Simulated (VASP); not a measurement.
# Cs2InAgBr6 (Fm-3m) in VASP: single point with r2SCAN

Aim: the single point of Cs2InAgBr6 with r2SCAN.

Everything below comes from runs of VASP 6.6.1. Logs are shortened: lines on timing, memory, paths and dates and some standing lists are left out, and cuts for length are marked.

## Step 1: The structure

The structure is cubic, space group Fm-3m (No. 225). Conventional cell: a = 11.067 Å, b = 11.067 Å, c = 11.067 Å, α = 90.00°, β = 90.00°, γ = 90.00°. Cs (site symmetry -43m) is surrounded by 12 Br at 3.91 Å. In (site symmetry m-3m) is surrounded by 6 Br at 2.70 Å. Around Ag (site symmetry m-3m) lie 6 Br at 2.83 Å. Br (site symmetry 4mm) is surrounded by 1 In at 2.70 Å and 1 Ag at 2.83 Å.

The cell comes from a database or a generator and needn't be the stable form of this composition.

## Step 2: Single point, r2SCAN

POSCAR

```
Cs2InAgBr6
1.0
    0.0000000000      5.5337242417      5.5337242417
    5.5337242417      0.0000000000      5.5337242417
    5.5337242417      5.5337242417      0.0000000000
Cs In Ag Br
2 1 1 6
Direct
    0.7500000000      0.7500000000      0.7500000000
    0.2500000000      0.2500000000      0.2500000000
    0.0000000000      0.0000000000      0.0000000000
    0.5000000000      0.5000000000      0.5000000000
    0.7559884059      0.2440115941      0.2440115941
    0.2440115941      0.2440115941      0.7559884059
    0.2440115941      0.7559884059      0.7559884059
    0.2440115941      0.7559884059      0.2440115941
    0.7559884059      0.2440115941      0.7559884059
    0.7559884059      0.7559884059      0.2440115941
```

INCAR.step1

```
PREC     = Accurate       # precision mode
ENCUT    = 520            # plane-wave cutoff, eV
ISMEAR   = 0              # smearing method
SIGMA    = 0.01           # smearing width, eV
LREAL    = F              # projectors in reciprocal space
LASPH    = T              # aspherical terms in the spheres
NELM     = 100            # most SCF steps
NBANDS   = 53             # bands
GGA      = PE             # functional
ALGO     = Normal         # electronic algorithm
EDIFF    = 1E-4           # SCF threshold, eV
LWAVE    = T              # write WAVECAR
LCHARG   = F              # write CHGCAR
```

INCAR.step2

```
PREC     = Accurate       # precision mode
ENCUT    = 520            # plane-wave cutoff, eV
EDIFF    = 1E-6           # SCF threshold, eV
ISMEAR   = 0              # smearing method
SIGMA    = 0.01           # smearing width, eV
LREAL    = F              # projectors in reciprocal space
LASPH    = T              # aspherical terms in the spheres
NELM     = 100            # most SCF steps
ALGO     = Normal         # electronic algorithm
ISIF     = 2              # what is computed and relaxed
LWAVE    = F              # write WAVECAR
LCHARG   = F              # write CHGCAR
METAGGA  = R2SCAN         # meta-GGA
LMIXTAU  = T            
NBANDS   = 53             # bands
ISTART   = 1
```

KPOINTS

```
Automatic mesh
0
Gamma
  4 4 4
```

Potentials or basis: VASP PAW PBE potentials, release 64 (Cs_sv, In_d, Ag, Br).

Run with:

```console
> cat potpaw_PBE.64/Cs_sv/POTCAR potpaw_PBE.64/In_d/POTCAR potpaw_PBE.64/Ag/POTCAR potpaw_PBE.64/Br/POTCAR > POTCAR
> cp INCAR.step1 INCAR
> mpirun -np 1 vasp_std > vasp.out
> cp INCAR.step2 INCAR
> mpirun -np 1 vasp_std > vasp.out
```

OUTCAR:

```text
PREC = Accurate
   ENCUT = 520
   EDIFF = 1E-6
   ISMEAR = 0
   LREAL = F
   LASPH = T
   NELM = 100
   ISIF = 2
   METAGGA = R2SCAN
   ISTART = 1

 ion  position               nearest neighbor table
   1  0.750  0.750  0.750-
   2  0.250  0.250  0.250-
   3  0.000  0.000  0.000-   5 2.70   6 2.70   7 2.70   8 2.70   9 2.70  10 2.70
   4  0.500  0.500  0.500-   5 2.83   6 2.83   7 2.83   8 2.83   9 2.83  10 2.83
   5  0.756  0.244  0.244-   3 2.70   4 2.83
   6  0.244  0.244  0.756-   3 2.70   4 2.83
   7  0.244  0.756  0.756-   3 2.70   4 2.83
   8  0.244  0.756  0.244-   3 2.70   4 2.83
   9  0.756  0.244  0.756-   3 2.70   4 2.83
  10  0.756  0.756  0.244-   3 2.70   4 2.83

  LATTYP: Found a face centered cubic cell.
 ALAT       =    11.0674484834

  Lattice vectors:

 A1 = (   0.0000000000,   5.5337242417,   5.5337242417)
 A2 = (   5.5337242417,   0.0000000000,   5.5337242417)
 A3 = (   5.5337242417,   5.5337242417,   0.0000000000)

Analysis of symmetry for initial positions (statically):
=====================================================================
 Subroutine PRICEL returns:
 Original cell was already a primitive cell.

 Routine SETGRP: Setting up the symmetry group for a
 face centered cubic supercell.

 Subroutine GETGRP returns: Found 48 space group operations
 (whereof 48 operations were pure point group operations)
 out of a pool of 48 trial point group operations.

The static configuration has the point symmetry O_h .

Analysis of symmetry for dynamics (positions and initial velocities):
=====================================================================
 Subroutine PRICEL returns:
 Original cell was already a primitive cell.

 Routine SETGRP: Setting up the symmetry group for a
 face centered cubic supercell.

 Subroutine GETGRP returns: Found 48 space group operations
 (whereof 48 operations were pure point group operations)
 out of a pool of 48 trial point group operations.

The dynamic configuration has the point symmetry O_h .

 Subroutine INISYM returns: Found 48 space group operations
 (whereof 48 operations are pure point group operations),
 and found     1 'primitive' translations

----------------------------------------------------------------------------------------

                                     Primitive cell

  volume of cell :     338.9086

  direct lattice vectors                    reciprocal lattice vectors
     0.000000000  5.533724242  5.533724242    -0.090355063  0.090355063  0.090355063
     5.533724242  0.000000000  5.533724242     0.090355063 -0.090355063  0.090355063
     5.533724242  5.533724242  0.000000000     0.090355063  0.090355063 -0.090355063

  length of vectors
     7.825867873  7.825867873  7.825867873     0.156499559  0.156499559  0.156499559

  position of ions in fractional coordinates (direct lattice)
     0.750000000  0.750000000  0.750000000
     0.250000000  0.250000000  0.250000000
     0.000000000  0.000000000  0.000000000
     0.500000000  0.500000000  0.500000000
     0.755988406  0.244011594  0.244011594
     0.244011594  0.244011594  0.755988406
     0.244011594  0.755988406  0.755988406
     0.244011594  0.755988406  0.244011594
     0.755988406  0.244011594  0.755988406
     0.755988406  0.755988406  0.244011594

  ion indices of the primitive-cell ions
   primitive index   ion index
                 1           1
                 2           2
                 3           3
                 4           4
                 5           5
                 6           6
                 7           7
                 8           8
                 9           9
                10          10

----------------------------------------------------------------------------------------

 KPOINTS: Automatic mesh

Automatic generation of k-mesh.
 Grid dimensions read from file:
 generate k-points for:    4    4    4

 Generating k-lattice:

  Cartesian coordinates                     Fractional coordinates (reciprocal lattice)
    -0.022588766  0.022588766  0.022588766     0.250000000  0.000000000  0.000000000
     0.022588766 -0.022588766  0.022588766     0.000000000  0.250000000  0.000000000
     0.022588766  0.022588766 -0.022588766     0.000000000  0.000000000  0.250000000

  Length of vectors
     0.039124890  0.039124890  0.039124890

  Shift w.r.t. Gamma in fractional coordinates (k-lattice)
     0.000000000  0.000000000  0.000000000

 Subroutine IBZKPT returns following result:
 ===========================================

 Found      8 irreducible k-points:

 Following reciprocal coordinates:
            Coordinates               Weight
  0.000000  0.000000  0.000000      1.000000
  0.250000  0.000000  0.000000      8.000000
  0.500000  0.000000  0.000000      4.000000
  0.250000  0.250000  0.000000      6.000000
  0.500000  0.250000  0.000000     24.000000
 -0.250000  0.250000  0.000000     12.000000
  0.500000  0.500000  0.000000      3.000000
 -0.250000  0.500000  0.250000      6.000000
   k-points           NKPTS =      8   k-points in BZ     NKDIM =      8   number of bands    NBANDS=     53
   number of dos      NEDOS =    301   number of ions     NIONS =     10
   total plane-waves  NPLWV = 216000
   dimension x,y,z NGX =    60 NGY =   60 NGZ =   60
   dimension x,y,z NGXF=   120 NGYF=  120 NGZF=  120
   ions per type =               2   1   1   6
   NGX,Y,Z   is equivalent  to a cutoff of  12.75, 12.75, 12.75 a.u.
   NGXF,Y,Z  is equivalent  to a cutoff of  25.49, 25.49, 25.49 a.u.
 SYSTEM =  unknown system
   PREC   = accura    normal or accurate (medium, high low for compatibility)
   ISTART =      1    job   : 0-new  1-cont  2-samecut
   ICHARG =      0    charge: 1-file 2-atom 10-const
   ISPIN  =      1    spin polarized calculation?
   LNONCOLLINEAR =      F non collinear calculations
   LSORBIT =      F    spin-orbit coupling
   LASPH  =      T    aspherical Exc in radial PAW
   ENCUT  =  520.0 eV  38.22 Ry    6.18 a.u.  14.55 14.55 14.55*2*pi/ulx,y,z
   NELM   =    100;   NELMIN=  2; NELMDL=  0     # of ELM steps
   EDIFF  = 0.1E-05   stopping-criterion for ELM
   LREAL  =      F    real-space projection
   EDIFFG = 0.1E-04   stopping-criterion for IOM
   NSW    =      0    number of steps for IOM
   IBRION =     -1    ionic relax: 0-MD 1-quasi-New 2-CG
   NFREE  =      0    steps in history (QN), initial steepest desc. (CG)
   ISIF   =      2    stress and relaxation
   ISYM   =      2    0-nonsym 1-usesym 2-fastsym
   POTIM  = 0.5000    time-step for ionic-motion
   TEBEG  =    0.0;   TEEND  =   0.0 temperature during run
   PSTRESS=    0.0 pullay stress
   NELECT =      84.0000    total number of electrons
   NUPDOWN=      -1.0000    fix difference up-down
   EMIN   =  10.00;   EMAX   =-10.00  energy-range for DOS
   EFERMI =   0.00;   METHOD = LEGACY
   ISMEAR =     0;   SIGMA  =   0.01  broadening in eV -4-tet -1-fermi 0-gaus
   EFERMI_NEDOS =   21; number of points for ismear=-14 and -15
   IALGO  =     38    algorithm
   IMIX   =      4    mixing-type and parameters
     AMIX     =   0.40;   BMIX     =  1.00
     AMIX_MAG =   1.60;   BMIX_MAG =  1.00
  volume/ion in A,a.u.               =      33.89       228.71
  Fermi-wavevector in a.u.,A,eV,Ry     =   1.028349  1.943297 14.388176  1.057501
  Thomas-Fermi vector in A             =   2.162341
   LORBIT       =      0    0 simple, 1 ext, 2 COOP (PROOUT), +10 PAW based schemes
   METAGGA = R2SCAN    functional components
   LHFCALC =     F    Hartree Fock is set to
   AEXX    =    0.0000 exact exchange contribution
   IVDW    =     0    specifies the selected vdW correction
   LEPSILON=     F    determine dielectric tensor
   LRPA    =     F    only Hartree local field effects (RPA)
 non-spin polarized calculation
 Gauss-broadening in eV      SIGMA  =   0.01
  energy-cutoff  :      520.00
  volume of cell :      338.91
 maximum number of plane-waves:      9185
 NGX is ok and might be reduce to    60
   NGX = 29   NGY = 29   NGZ = 29

 number of electron      84.0000011 magnetization

 Free energy of the ion-electron system (eV)
  ---------------------------------------------------
  ext. energy  EPLUGINS =         0.00000000
  ---------------------------------------------------
  free energy    TOTEN  =      -187.24690182 eV

  energy without entropy =     -187.24690182  energy(sigma->0) =     -187.24690182

 E-fermi :   0.6240     XC(G=0):  -8.7176

 val. band max:        0.5067597692   @ k =   0.0000   0.0000   0.0000
 cond. band min:       1.2469558970   @ k =   0.0000   0.0000   0.0000
 fundamental gap:      0.7401961278
 Fermi energy:         0.6239864340

 k-point     1 :       0.0000    0.0000    0.0000
  band No.  band energies     occupation
      1     -20.0779      2.00000
      2     -20.0688      2.00000
      3     -14.4392      2.00000
      4     -14.4392      2.00000
      5     -14.0554      2.00000
      6     -13.8390      2.00000
[... 45 lines left out ...]
     52       7.2225      0.00000
     53       7.2225      0.00000

 k-point     2 :       0.2500    0.0000    0.0000
  band No.  band energies     occupation
      1     -20.0762      2.00000
      2     -20.0698      2.00000
      3     -14.4444      2.00000
      4     -14.4444      2.00000
      5     -14.0103      2.00000
      6     -13.8389      2.00000
[... 45 lines left out ...]
     52       7.5965      0.00000
     53       7.6196      0.00000

 k-point     3 :       0.5000    0.0000    0.0000
  band No.  band energies     occupation
      1     -20.0728      2.00000
      2     -20.0727      2.00000
      3     -14.4496      2.00000
      4     -14.4496      2.00000
      5     -13.9395      2.00000
      6     -13.8389      2.00000
[... 45 lines left out ...]
     52       7.9827      0.00000
     53       8.3490      0.00000

 k-point     4 :       0.2500    0.2500    0.0000
  band No.  band energies     occupation
      1     -20.0760      2.00000
      2     -20.0699      2.00000
      3     -14.4584      2.00000
      4     -14.4386      2.00000
      5     -13.9956      2.00000
      6     -13.8389      2.00000
[... 45 lines left out ...]
     52       7.7397      0.00000
     53       7.8243      0.00000

 k-point     5 :       0.5000    0.2500    0.0000
  band No.  band energies     occupation
      1     -20.0737      2.00000
      2     -20.0716      2.00000
      3     -14.4675      2.00000
      4     -14.4439      2.00000
      5     -13.9344      2.00000
      6     -13.8389      2.00000
[... 45 lines left out ...]
     52       8.0827      0.00000
     53       8.1165      0.00000

 k-point     6 :      -0.2500    0.2500    0.0000
  band No.  band energies     occupation
      1     -20.0743      2.00000
      2     -20.0712      2.00000
      3     -14.4543      2.00000
      4     -14.4496      2.00000
      5     -13.9532      2.00000
      6     -13.8389      2.00000
[... 45 lines left out ...]
     52       7.9291      0.00000
     53       8.0177      0.00000

 k-point     7 :       0.5000    0.5000    0.0000
  band No.  band energies     occupation
      1     -20.0740      2.00000
      2     -20.0710      2.00000
      3     -14.4841      2.00000
      4     -14.4380      2.00000
      5     -13.9240      2.00000
      6     -13.8389      2.00000
[... 45 lines left out ...]
     52       7.8543      0.00000
     53       8.0586      0.00000

 k-point     8 :      -0.2500    0.5000    0.2500
  band No.  band energies     occupation
      1     -20.0726      2.00000
      2     -20.0726      2.00000
      3     -14.4731      2.00000
      4     -14.4457      2.00000
      5     -13.9175      2.00000
      6     -13.8389      2.00000
[... 45 lines left out ...]
     52       7.9196      0.00000
     53       8.1399      0.00000

------------------------ aborting loop because EDIFF is reached ----------------------------------------

  FORCE on cell =-STRESS in cart. coord.  units (eV):
  Direction    XX          YY          ZZ          XY          YZ          ZX
  --------------------------------------------------------------------------------------
  -------------------------------------------------------------------------------------
  Total        0.0205174      0.0205174      0.0205174     -0.0000000      0.0000000     -0.0000000
  in kB        0.0969954      0.0969954      0.0969954     -0.0000000      0.0000000     -0.0000000
  external PRESSURE =       0.0969954 kB  Pullay stress =       0.0000000 kB

 VOLUME and BASIS-vectors are now :
 -----------------------------------------------------------------------------
  energy-cutoff  :      520.00
  volume of cell :      338.91
      direct lattice vectors                 reciprocal lattice vectors
     0.000000000  5.533724242  5.533724242    -0.090355063  0.090355063  0.090355063
     5.533724242  0.000000000  5.533724242     0.090355063 -0.090355063  0.090355063
     5.533724242  5.533724242  0.000000000     0.090355063  0.090355063 -0.090355063

 POSITION                                       TOTAL-FORCE (eV/Angst)
 -----------------------------------------------------------------------------------
      8.30059      8.30059      8.30059         0.000000      0.000000      0.000000
      2.76686      2.76686      2.76686         0.000000     -0.000000      0.000000
      0.00000      0.00000      0.00000         0.000000     -0.000000      0.000000
      5.53372      5.53372      5.53372         0.000000      0.000000      0.000000
      2.70059      5.53372      5.53372         0.010820      0.000000      0.000000
      5.53372      5.53372      2.70059         0.000000      0.000000      0.010820
      8.36686      5.53372      5.53372        -0.010820      0.000000      0.000000
      5.53372      2.70059      5.53372         0.000000      0.010820      0.000000
      5.53372      8.36686      5.53372         0.000000     -0.010820      0.000000
      5.53372      5.53372      8.36686         0.000000      0.000000     -0.010820
 -----------------------------------------------------------------------------------
    total drift:                                0.000000      0.000000     -0.000000

  FREE ENERGIE OF THE ION-ELECTRON SYSTEM (eV)
  ---------------------------------------------------
  free  energy   TOTEN  =      -187.2469018208 eV

  energy  without entropy=     -187.2469018208  energy(sigma->0) =     -187.24690182
```

Wall time 8 min (1 thread of Intel Xeon Platinum 8488C (Sapphire Rapids), shared host); peak memory 0.63 GiB.

Results:

| Item | Value |
| --- | --- |
| Free energy | -187.2469 eV |
| Pressure | 0.0 GPa |
| Largest force | 0.011 eV/Å |
| Band gap on the k mesh | 0.74 eV, direct |

Forces on the atoms (eV/Å):
```
Cs   0.000  0.000  0.000
Cs   0.000  0.000  0.000
In   0.000  0.000  0.000
Ag   0.000  0.000  0.000
Br   0.011  0.000  0.000
Br   0.000  0.000  0.011
Br  -0.011  0.000  0.000
Br   0.000  0.011  0.000
Br   0.000 -0.011  0.000
Br   0.000  0.000 -0.011
```

Caveat: the PAW data sets were made with another functional, which shifts forces and pressure a little; spin-orbit coupling is left out, which moves the levels of the heavy elements.
